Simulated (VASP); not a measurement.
# ScAl3: vacancies and antisites compared, part 2 of 2

Aim: formation energies of the vacancies and antisites of ScAl3, in the two limits of its composition. The start is a computed cell from the Materials Project.

VASP 6.6.1, plane waves and PAW; the level of theory is named at each step.

So far, formation energy of the neutral defect (eV): step 7 (energies of this defect, 31 atoms, defect vacancy, element …) 2.18.

## Step 8: The defect cell, 31 atoms, defect Al vacancy

This step: PBE; plane waves and PAW (Sc_sv, Al) (VASP 6.6.1).

System of this step: Sc8Al23. The cell holds 31 atoms: 8 Sc and 23 Al. Its edges and angles: a = 8.207 Å, b = 8.207 Å, c = 8.207 Å, α = 90.0°, β = 90.0°, γ = 90.0°. It derives from ScAl3. Nearest the centre at fractional (0.250, 0.250, 0.000): Sc1 at 2.90 Å, Sc3 at 2.90 Å, Sc7 at 2.90 Å, Sc5 at 2.90 Å, Al16 at 2.90 Å, Al24 at 2.90 Å, Al20 at 2.90 Å, Al17 at 2.90 Å.

INCAR reads:

```
SYSTEM = Sc8Al23
PREC = Normal
ENCUT = 300
EDIFF = 1E-05
NELM = 120
ISMEAR = 1
SIGMA = 0.2
LREAL = Auto
ALGO = Fast
GGA = PE
NBANDS = 104
LASPH = .TRUE.
LORBIT = 11
LWAVE = .FALSE.
LCHARG = .TRUE.
KPAR = 4
NCORE = 2
IBRION = 2
NSW = 50
ISIF = 2
EDIFFG = -0.03
POTIM = 0.4
MAXMIX = 40
ISYM = 2
```

POSCAR reads:

```
Sc8Al23
1.0
    8.2070806470      0.0000000000      0.0000000000
    0.0000000000      8.2070806470      0.0000000000
    0.0000000000      0.0000000000      8.2070806470
Sc Al
8 23
Direct
    0.0000000000      0.0000000000      0.0000000000
    0.0000000000      0.0000000000      0.5000000000
    0.0000000000      0.5000000000      0.0000000000
    0.0000000000      0.5000000000      0.5000000000
    0.5000000000      0.0000000000      0.0000000000
    0.5000000000      0.0000000000      0.5000000000
    0.5000000000      0.5000000000      0.0000000000
    0.5000000000      0.5000000000      0.5000000000
    0.2500000000      0.2500000000      0.5000000000
    0.2500000000      0.7500000000      0.0000000000
    0.2500000000      0.7500000000      0.5000000000
    0.7500000000      0.2500000000      0.0000000000
    0.7500000000      0.2500000000      0.5000000000
    0.7500000000      0.7500000000      0.0000000000
    0.7500000000      0.7500000000      0.5000000000
    0.0000000000      0.2500000000      0.2500000000
    0.0000000000      0.2500000000      0.7500000000
    0.0000000000      0.7500000000      0.2500000000
    0.0000000000      0.7500000000      0.7500000000
    0.5000000000      0.2500000000      0.2500000000
    0.5000000000      0.2500000000      0.7500000000
    0.5000000000      0.7500000000      0.2500000000
    0.5000000000      0.7500000000      0.7500000000
    0.2500000000      0.0000000000      0.2500000000
    0.2500000000      0.0000000000      0.7500000000
    0.2500000000      0.5000000000      0.2500000000
    0.2500000000      0.5000000000      0.7500000000
    0.7500000000      0.0000000000      0.2500000000
    0.7500000000      0.0000000000      0.7500000000
    0.7500000000      0.5000000000      0.2500000000
    0.7500000000      0.5000000000      0.7500000000
```

KPOINTS reads:

```
Automatic mesh
0
Monkhorst-Pack
3 3 3
0 0 0
```

Potentials, in the order of the species: Sc_sv and Al (PBE family, release 64).

Command:

```
$ mpirun -np 8 vasp_std
```

Run time: 2.2 min. Hardware: 8 MPI ranks of Intel Xeon Platinum 8488C (Sapphire Rapids), shared host; peak memory 2.1 GiB.

The run keeps the 16 symmetry operations of its start, so it cannot find a distortion of lower symmetry.

Step by step:

```
step  energy less that of the first step (eV)  largest force (eV/Å)
   1                                   0.0000                0.2080
   2                                  -0.0136                0.1771
   3                                  -0.0370                0.0647
   4                                  -0.0386                0.0525
   5                                  -0.0387                0.0493
   6                                  -0.0413                0.0450
   7                                  -0.0427                0.0355
   8                                  -0.0428                0.0294
```

The atoms that moved most (Å):

```
atom      dx      dy      dz  length
Al16   0.034   0.000  -0.031   0.046
Al25   0.000   0.034   0.031   0.046
Al24   0.000   0.034  -0.031   0.046
Al17   0.034   0.000   0.031   0.046
Al21  -0.034   0.000   0.031   0.046
Al20  -0.034   0.000  -0.031   0.046
Al27   0.000  -0.034   0.031   0.046
Al26   0.000  -0.034  -0.031   0.046
```

The relaxed structure:

```xyz
31
Lattice="8.2071 0.0000 0.0000 0.0000 8.2071 0.0000 0.0000 0.0000 8.2071" Properties=species:S:1:pos:R:3 pbc="T T T"
Sc   -0.0105   -0.0105    0.0000
Sc    0.0102    0.0102    4.1035
Sc   -0.0105    4.1140    0.0000
Sc    0.0102    4.0934    4.1035
Sc    4.1140   -0.0105    0.0000
Sc    4.0934    0.0102    4.1035
Sc    4.1140    4.1140    0.0000
Sc    4.0934    4.0934    4.1035
Al    2.0518    2.0518    4.1035
Al    2.0518    6.1553    0.0000
Al    2.0518    6.1553    4.1035
Al    6.1553    2.0518    0.0000
Al    6.1553    2.0518    4.1035
Al    6.1553    6.1553    0.0000
Al    6.1553    6.1553    4.1035
Al    0.0343    2.0518    2.0211
Al    0.0343    2.0518    6.1860
Al    0.0021    6.1553    2.0544
Al    0.0021    6.1553    6.1526
Al    4.0692    2.0518    2.0211
Al    4.0692    2.0518    6.1860
Al    4.1014    6.1553    2.0544
Al    4.1014    6.1553    6.1526
Al    2.0518    0.0343    2.0211
Al    2.0518    0.0343    6.1860
Al    2.0518    4.0692    2.0211
Al    2.0518    4.0692    6.1860
Al    6.1553    0.0021    2.0544
Al    6.1553    0.0021    6.1526
Al    6.1553    4.1014    2.0544
Al    6.1553    4.1014    6.1526
```

This step gave:

| Property | Result |
| --- | --- |
| electronic cycles | 64 |
| electrons | 157 |
| free energy (TOTEN) | -149.2858 eV |
| energy at zero smearing | -149.2983 eV |
| Fermi energy | 6.730 eV |

Valence density in the ab plane at fractional z = 0.000, through the centre, with atoms of Sc and Al within 0.45 Å of it. It is the smooth field of the valence electrons, not physical close to the nuclei.

Ten steps, logarithmic in the rise over the least value, from '0' (0.00 × 1e0 e/Å³) to '9' (9.01 × 1e0 e/Å³), each cell a mean:
```
98521111258997321112369
76322222235775222222246
33222222223332222222223
22222222222222222222222
12222112222112221112221
12221001222112221012221
12222112222112221112221
22222222222222222222222
43222222223432222222223
76322222236775222222257
98521111258997321112379
98521111258997421112379
87411111147886322222358
54211111124553222222235
21110000011222222222222
11100000011112222122221
11100000011112221012221
11100000011112221012221
11100000011112222122221
21110000111222222222222
54211111124553222222235
87411111147886322222368
98521111258997421112379
```
Columns run along a (8.2 Å), rows up along b (8.2 Å). Atoms in or near the plane, at fractional coordinates: Sc at (0.00, 0.00), Sc at (0.00, 0.50), Sc at (0.50, 0.00), Sc at (0.50, 0.50), Al at (0.25, 0.75), Al at (0.75, 0.25), Al at (0.75, 0.75).

The run ended after 8 ionic steps, 0.043 eV below its first step, once the forces on the free atoms met EDIFFG = -0.03.

The 12 first neighbours (Al and Sc) lie 2.90 Å from the site in the perfect crystal and 2.88 Å on average after the relaxation (-0.9 %).

## Step 9: This defect's formation energies, 31 atoms, defect vacancy, element Al

This step: point defect, PBE; plane waves and PAW (VASP 6.6.1).

Derived from the runs above.

This step gave:

```yaml
formation_energy_of_the_neutral_defect: 1.143 eV
```

Formation energy:

```
formation energy (eV)  largest move (Å)
                1.143           0.04604
```

The formation energy is the energy of the relaxed defect cell less that of the perfect cell, with each removed atom booked to its reference and each added atom taken from it.

References, in eV an atom: Al -3.750 (crystal Fm-3m) and Sc -6.249 (crystal P6_3/mmc). They were run at the supercell's cutoff and functional, without U, and count both elements from their own phases.

The formation energy is 1.143 eV, and the largest move of an atom 0.05 Å.

## Step 10: The defect cell, 32 atoms, defect Sc on the Al site

This step: PBE; plane waves and PAW (Sc_sv, Al) (VASP 6.6.1).

System of this step: Sc9Al23. The cell holds 32 atoms: 9 Sc and 23 Al. Cell: a = 8.207 Å, b = 8.207 Å, c = 8.207 Å, α = 90.0°, β = 90.0°, γ = 90.0°. It derives from ScAl3. Nearest the centre at fractional (0.250, 0.250, 0.000): Sc9 at 0.00 Å, Sc1 at 2.90 Å, Sc7 at 2.90 Å, Sc3 at 2.90 Å, Sc5 at 2.90 Å, Al22 at 2.90 Å, Al18 at 2.90 Å, Al17 at 2.90 Å.

Changes to INCAR since step 8:

```diff
@@ -1,2 +1,2 @@
-SYSTEM = Sc8Al23
+SYSTEM = Sc9Al23
 PREC = Normal
@@ -10,3 +10,3 @@
 GGA = PE
-NBANDS = 104
+NBANDS = 112
 LASPH = .TRUE.
```

Changes to POSCAR since step 8:

```diff
@@ -1,2 +1,2 @@
-Sc8Al23
+Sc9Al23
 1.0
@@ -6,3 +6,3 @@
 Sc Al
-8 23
+9 23
 Direct
@@ -16,2 +16,3 @@
     0.5000000000      0.5000000000      0.5000000000
+    0.2500000000      0.2500000000      0.0000000000
     0.2500000000      0.2500000000      0.5000000000
```

KPOINTS is that of step 8.

Command:

```
$ mpirun -np 8 vasp_std
```

Elapsed: 2.6 min, on 8 MPI ranks; peak memory 2.2 GiB; 21 min of CPU time.

Step by step:

```
step  energy less that of the first step (eV)  largest force (eV/Å)
   1                                   0.0000                0.6890
   2                                  -0.0650                0.4315
   3                                  -0.1087                0.1151
   4                                  -0.1087                0.1164
   5                                  -0.1139                0.0667
   6                                  -0.1150                0.0953
   7                                  -0.1161                0.0666
   8                                  -0.1171                0.0343
   9                                  -0.1176                0.0101
```

The atoms that moved most (Å):

```
atom      dx      dy      dz  length
 Sc1  -0.056  -0.056   0.000   0.079
 Sc3  -0.056   0.056   0.000   0.079
 Sc7   0.056   0.056   0.000   0.079
 Sc5   0.056  -0.056   0.000   0.079
Al24   0.002   0.000  -0.022   0.022
Al23   0.002   0.000   0.022   0.022
Al19  -0.002   0.000   0.022   0.022
Al20  -0.002   0.000  -0.022   0.022
```

The relaxed structure:

```cif
data_structure
_symmetry_space_group_name_H-M 'P 1'
_symmetry_Int_Tables_number 1
_cell_length_a 8.2071
_cell_length_b 8.2071
_cell_length_c 8.2071
_cell_angle_alpha 90.000
_cell_angle_beta 90.000
_cell_angle_gamma 90.000
_cell_volume 552.80
loop_
_atom_site_label
_atom_site_type_symbol
_atom_site_fract_x
_atom_site_fract_y
_atom_site_fract_z
_atom_site_occupancy
Sc1 Sc 0.99318 0.99318 0.00000 1
Sc2 Sc 0.99918 0.99918 0.50000 1
Sc3 Sc 0.99318 0.50682 0.00000 1
Sc4 Sc 0.99918 0.50082 0.50000 1
Sc5 Sc 0.50682 0.99318 0.00000 1
Sc6 Sc 0.50082 0.99918 0.50000 1
Sc7 Sc 0.50682 0.50682 0.00000 1
Sc8 Sc 0.50082 0.50082 0.50000 1
Sc9 Sc 0.25000 0.25000 0.00000 1
Al10 Al 0.25000 0.25000 0.50000 1
Al11 Al 0.25000 0.75000 0.00000 1
Al12 Al 0.25000 0.75000 0.50000 1
Al13 Al 0.75000 0.25000 0.00000 1
Al14 Al 0.75000 0.25000 0.50000 1
Al15 Al 0.75000 0.75000 0.00000 1
Al16 Al 0.75000 0.75000 0.50000 1
Al17 Al 0.99916 0.25000 0.25003 1
Al18 Al 0.99916 0.25000 0.74997 1
Al19 Al 0.99974 0.75000 0.25270 1
Al20 Al 0.99974 0.75000 0.74730 1
Al21 Al 0.50084 0.25000 0.25003 1
Al22 Al 0.50084 0.25000 0.74997 1
Al23 Al 0.50026 0.75000 0.25270 1
Al24 Al 0.50026 0.75000 0.74730 1
Al25 Al 0.25000 0.99916 0.25003 1
Al26 Al 0.25000 0.99916 0.74997 1
Al27 Al 0.25000 0.50084 0.25003 1
Al28 Al 0.25000 0.50084 0.74997 1
Al29 Al 0.75000 0.99974 0.25270 1
Al30 Al 0.75000 0.99974 0.74730 1
Al31 Al 0.75000 0.50026 0.25270 1
Al32 Al 0.75000 0.50026 0.74730 1
```

The run ended after 9 ionic steps, 0.118 eV below its first step, once the forces on the free atoms met EDIFFG = -0.03.

The 12 first neighbours (Al and Sc) lie 2.90 Å from the site in the perfect crystal and 2.93 Å on average from the atom on it after the relaxation (+1.0 %).

## Step 11: This defect's formation energies, 32 atoms, defect substitution, element Al

This step: point defect, PBE; plane waves and PAW (VASP 6.6.1).

Derived from the runs above.

Formation energy:

```
formation energy (eV)  largest move (Å)
               0.5743           0.07911
```

E_f is E(defect cell) less E(perfect cell), corrected for the atoms exchanged with their references.

References, in eV an atom: Al -3.750 (crystal Fm-3m) and Sc -6.249 (crystal P6_3/mmc). They were run at the supercell's cutoff and functional, without U, and count both elements from their own phases.

The formation energy is 0.574 eV, and the largest move of an atom 0.08 Å.

## Step 12: Relaxing the defect, 32 atoms, defect Al on the Sc site

This step: PBE; plane waves and PAW (Al, Sc_sv) (VASP 6.6.1).

System of this step: Sc7Al25. The cell holds 32 atoms: 25 Al and 7 Sc. Its edges and angles: a = 8.207 Å, b = 8.207 Å, c = 8.207 Å, α = 90.0°, β = 90.0°, γ = 90.0°. It derives from ScAl3. Nearest the centre at fractional (0.000, 0.000, 0.000): Al1 at 0.00 Å, Al2 at 2.90 Å, Al4 at 2.90 Å, Al6 at 2.90 Å, Al8 at 2.90 Å, Al12 at 2.90 Å, Al11 at 2.90 Å, Al10 at 2.90 Å.

Changes to INCAR since step 10:

```diff
@@ -1,2 +1,2 @@
-SYSTEM = Sc9Al23
+SYSTEM = Sc7Al25
 PREC = Normal
@@ -10,3 +10,3 @@
 GGA = PE
-NBANDS = 112
+NBANDS = 104
 LASPH = .TRUE.
```

Changes to POSCAR since step 10:

```diff
@@ -1,2 +1,2 @@
-Sc9Al23
+Sc7Al25
 1.0
@@ -5,13 +5,6 @@
     0.0000000000      0.0000000000      8.2070806470
-Sc Al
-9 23
+Al Sc
+25 7
 Direct
     0.0000000000      0.0000000000      0.0000000000
-    0.0000000000      0.0000000000      0.5000000000
-    0.0000000000      0.5000000000      0.0000000000
-    0.0000000000      0.5000000000      0.5000000000
-    0.5000000000      0.0000000000      0.0000000000
-    0.5000000000      0.0000000000      0.5000000000
-    0.5000000000      0.5000000000      0.0000000000
-    0.5000000000      0.5000000000      0.5000000000
     0.2500000000      0.2500000000      0.0000000000
@@ -40 +33,8 @@
     0.7500000000      0.5000000000      0.7500000000
+    0.0000000000      0.0000000000      0.5000000000
+    0.0000000000      0.5000000000      0.0000000000
+    0.0000000000      0.5000000000      0.5000000000
+    0.5000000000      0.0000000000      0.0000000000
+    0.5000000000      0.0000000000      0.5000000000
+    0.5000000000      0.5000000000      0.0000000000
+    0.5000000000      0.5000000000      0.5000000000
```

KPOINTS is that of step 10.

Potentials, in the order of the species: Al and Sc_sv (PBE family, release 64).

Command:

```
$ mpirun -np 8 vasp_std
```

It took 44 s on 8 MPI ranks; peak memory 1.9 GiB; 5.7 min of CPU time.

Step by step:

```
step  energy less that of the first step (eV)  largest force (eV/Å)
   1                                   0.0000                0.2010
   2                                  -0.0203                0.1671
   3                                  -0.0520                0.0203
```

The atoms that moved most (Å):

```
atom      dx      dy      dz  length
 Al2  -0.022  -0.022   0.000   0.031
Al10   0.000  -0.022  -0.022   0.031
Al18  -0.022   0.000  -0.022   0.031
 Al6   0.022  -0.022   0.000   0.031
Al11   0.000  -0.022   0.022   0.031
Al12   0.000   0.022  -0.022   0.031
Al19  -0.022   0.000   0.022   0.031
 Al4  -0.022   0.022   0.000   0.031
```

Final coordinates:

```xyz
32
Lattice="8.2071 0.0000 0.0000 0.0000 8.2071 0.0000 0.0000 0.0000 8.2071" Properties=species:S:1:pos:R:3 pbc="T T T"
Al    0.0000    0.0000    0.0000
Al    2.0298    2.0298    0.0000
Al    2.0416    2.0416    4.1035
Al    2.0298    6.1772    0.0000
Al    2.0416    6.1655    4.1035
Al    6.1772    2.0298    0.0000
Al    6.1655    2.0416    4.1035
Al    6.1772    6.1772    0.0000
Al    6.1655    6.1655    4.1035
Al    0.0000    2.0298    2.0298
Al    0.0000    2.0298    6.1772
Al    0.0000    6.1772    2.0298
Al    0.0000    6.1772    6.1772
Al    4.1035    2.0416    2.0416
Al    4.1035    2.0416    6.1655
Al    4.1035    6.1655    2.0416
Al    4.1035    6.1655    6.1655
Al    2.0298    0.0000    2.0298
Al    2.0298    0.0000    6.1772
Al    2.0416    4.1035    2.0416
Al    2.0416    4.1035    6.1655
Al    6.1772    0.0000    2.0298
Al    6.1772    0.0000    6.1772
Al    6.1655    4.1035    2.0416
Al    6.1655    4.1035    6.1655
Sc    0.0000    0.0000    4.1035
Sc    0.0000    4.1035    0.0000
Sc    0.0000    4.1035    4.1035
Sc    4.1035    0.0000    0.0000
Sc    4.1035    0.0000    4.1035
Sc    4.1035    4.1035    0.0000
Sc    4.1035    4.1035    4.1035
```

The run ended after 3 ionic steps, 0.052 eV below its first step, once the forces on the free atoms met EDIFFG = -0.03.

The 12 first neighbours (Al) lie 2.90 Å from the site in the perfect crystal and 2.87 Å on average from the atom on it after the relaxation (-1.1 %).

## Step 13: This defect's formation energies, 32 atoms, defect substitution, element Sc

This step: point defect, PBE; plane waves and PAW (VASP 6.6.1).

Derived from the runs above.

Formation energy:

```
formation energy (eV)  largest move (Å)
                2.333           0.03102
```

E_f is E(defect cell) less E(perfect cell), corrected for the atoms exchanged with their references.

References, in eV an atom: Al -3.750 (crystal Fm-3m) and Sc -6.249 (crystal P6_3/mmc). They were run at the supercell's cutoff and functional, without U, and count both elements from their own phases.

The formation energy is 2.333 eV, and the largest move of an atom 0.03 Å.

## Step 14: The defect cell, 33 atoms, defect interstitial Sc

This step: PBE; plane waves and PAW (Sc_sv, Al) (VASP 6.6.1).

System of this step: Sc3Al8. The cell holds 33 atoms: 9 Sc and 24 Al. Cell: a = 8.207 Å, b = 8.207 Å, c = 8.207 Å, α = 90.0°, β = 90.0°, γ = 90.0°. It derives from ScAl3. Nearest the centre at fractional (0.000, 0.000, 0.250): Sc9 at 0.00 Å, Sc1 at 2.05 Å, Sc2 at 2.05 Å, Al18 at 2.05 Å, Al26 at 2.05 Å, Al30 at 2.05 Å, Al20 at 2.05 Å, Al14 at 3.55 Å.

Changes to INCAR since step 12:

```diff
@@ -1,2 +1,2 @@
-SYSTEM = Sc7Al25
+SYSTEM = Sc3Al8
 PREC = Normal
@@ -10,3 +10,3 @@
 GGA = PE
-NBANDS = 104
+NBANDS = 112
 LASPH = .TRUE.
```

Changes to POSCAR since step 12:

```diff
@@ -1,2 +1,2 @@
-Sc7Al25
+Sc3Al8
 1.0
@@ -5,6 +5,14 @@
     0.0000000000      0.0000000000      8.2070806470
-Al Sc
-25 7
+Sc Al
+9 24
 Direct
     0.0000000000      0.0000000000      0.0000000000
+    0.0000000000      0.0000000000      0.5000000000
+    0.0000000000      0.5000000000      0.0000000000
+    0.0000000000      0.5000000000      0.5000000000
+    0.5000000000      0.0000000000      0.0000000000
+    0.5000000000      0.0000000000      0.5000000000
+    0.5000000000      0.5000000000      0.0000000000
+    0.5000000000      0.5000000000      0.5000000000
+    0.0000000000      0.0000000000      0.2500000000
     0.2500000000      0.2500000000      0.0000000000
@@ -33,8 +41 @@
     0.7500000000      0.5000000000      0.7500000000
-    0.0000000000      0.0000000000      0.5000000000
-    0.0000000000      0.5000000000      0.0000000000
-    0.0000000000      0.5000000000      0.5000000000
-    0.5000000000      0.0000000000      0.0000000000
-    0.5000000000      0.0000000000      0.5000000000
-    0.5000000000      0.5000000000      0.0000000000
-    0.5000000000      0.5000000000      0.5000000000
```

KPOINTS is that of step 12.

Potentials, in the order of the species: Sc_sv and Al (PBE family, release 64).

Command:

```
$ mpirun -np 8 vasp_std
```

Run time: 4 min. Hardware: 8 MPI ranks; peak memory 2.2 GiB.

The run ended after 11 ionic steps, 6.055 eV below its first step, once the forces on the free atoms met EDIFFG = -0.03.

Sc hardly moves from its start, within the 16 symmetry operations kept, and its nearest atoms are 2 Sc and 4 Al at 2.38 to 2.49 Å.

## Step 15: This defect's formation energies, 33 atoms, defect interstitial

This step: point defect, PBE; plane waves and PAW (VASP 6.6.1).

No new run; the numbers come from the runs before.

Formation energy:

```
formation energy (eV)  largest move (Å)
                7.758            0.4373
```

The formation energy is the energy of the relaxed defect cell less that of the perfect cell, with each removed atom booked to its reference and each added atom taken from it.

References, in eV an atom: Al -3.750 (crystal Fm-3m) and Sc -6.249 (crystal P6_3/mmc). They were run at the supercell's cutoff and functional, without U, and count both elements from their own phases.

The formation energy is 7.758 eV, and the largest move of an atom 0.44 Å.

## Step 16: All defects in both limits

This step: native point defects, PBE; plane waves and PAW (VASP 6.6.1).

Derived from the runs above.

Neutral cells; the limits come from the host's formation enthalpy alone. Formation energies:

```
           defect  charge  formation energy, Al-rich (eV)  formation energy, Sc-rich (eV)
       Sc vacancy       0                           0.405                           2.181
       Al vacancy       0                           1.143                           0.551
Sc on the Al site       0                            2.35                          -0.018
Al on the Sc site       0                           0.557                           2.925
  interstitial Sc       0                           9.534                           7.758
```

## Step 17: Results

```json
{
  "host formation enthalpy": "-0.444 eV/atom"
}
```

What this shows: In the Al-rich limit the cheapest defect is the Sc vacancy, at 0.41 eV. In the Sc-rich limit the cheapest defect is the Sc on the Al site, at -0.02 eV, which is zero within the error of this cell. The supercell of 32 atoms is small. Potential shifts are not applied, only the charges listed were run, and a negative energy means that the Fermi level can't reach that place or the limit lies outside the host's range, or that the host's structure gives way. Each defect was run on one site, no other kinds were tried, and all belong to one structure, the phase of space group Pm-3m. The limits are set by the pure elements; where other compounds of the two lie between, the true range is narrower and the order of defects can differ.

[Lines on the potential files, build, host, timing and source positions are cut from VASP's logs without a mark.]

[Logs are printed without paths, hosts, clocks, repeated set-up lines and the standing remarks that a program may print on its own settings, such as how far it seeks lower states.]

[Hosts, paths, dates, database ids (printed as entryN), source tags and the programs' standing remarks are cut or masked in the printed files.]

[In band tables of VASP the shares of atoms and orbitals are scaled to a sum of 1 inside the atoms' spheres.]

[Runs that stopped without an error message from VASP are left out.]
